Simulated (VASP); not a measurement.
MgCdS2, 4 atoms in the cell. It takes space group Amm2 (No. 38, orthorhombic). Conventional cell: a = 5.386 Å, b = 5.385 Å, c = 5.385 Å, α = 90.00°, β = 90.00°, γ = 90.00°. Around Mg (site symmetry mm2) lie 6 S at 2.69 Å. Around Cd (site symmetry mm2) lie 5 S at 2.39 to 2.71 Å. S (site symmetry mm2) has 4 Mg at 2.69 Å and 2 Cd at 2.71 Å as nearest neighbours. S (site symmetry mm2) has 3 Cd at 2.39 to 2.71 Å and 2 Mg at 2.69 Å as nearest neighbours. The cell comes from a database or a generator and needn't be the stable form of this composition. The cell isn't the ideal one: all Cd atoms moved -0.300 Å, as atom 2 towards its neighbour atom 4 (S) at 2.692 Å.

* Program: VASP 6.6.1
* Task: single point
* Functional: PBE
* Potentials or basis: VASP PAW PBE potentials, release 64 (Mg, Cd, S)
* Cutoff: 520 eV
* k mesh: 10 × 10 × 6
* Occupations: gaussian, width 0.03 eV
* Spin: no spin polarisation
* Dipole correction: no
* Further INCAR settings: ALGO = Fast; EDIFF = 1e-07; NBANDS = 21

Potentials or basis: VASP PAW PBE potentials, release 64 (Mg, Cd, S).

Launch:

```sh
$ cat potpaw_PBE.64/Mg/POTCAR potpaw_PBE.64/Cd/POTCAR potpaw_PBE.64/S/POTCAR > POTCAR
$ mpirun -np 1 vasp_std > vasp.out
```

Hardware: 1 thread of Intel(R) Xeon(R) 6975P-C (Granite Rapids), with other jobs on the host.

**Question.** Estimate the wall time of this run.

**Answer.** Wall time 86 s on 1 thread of Intel(R) Xeon(R) 6975P-C (Granite Rapids) (shared host), peak memory 0.33 GiB. Counts: scf iterations 19, k points 124.
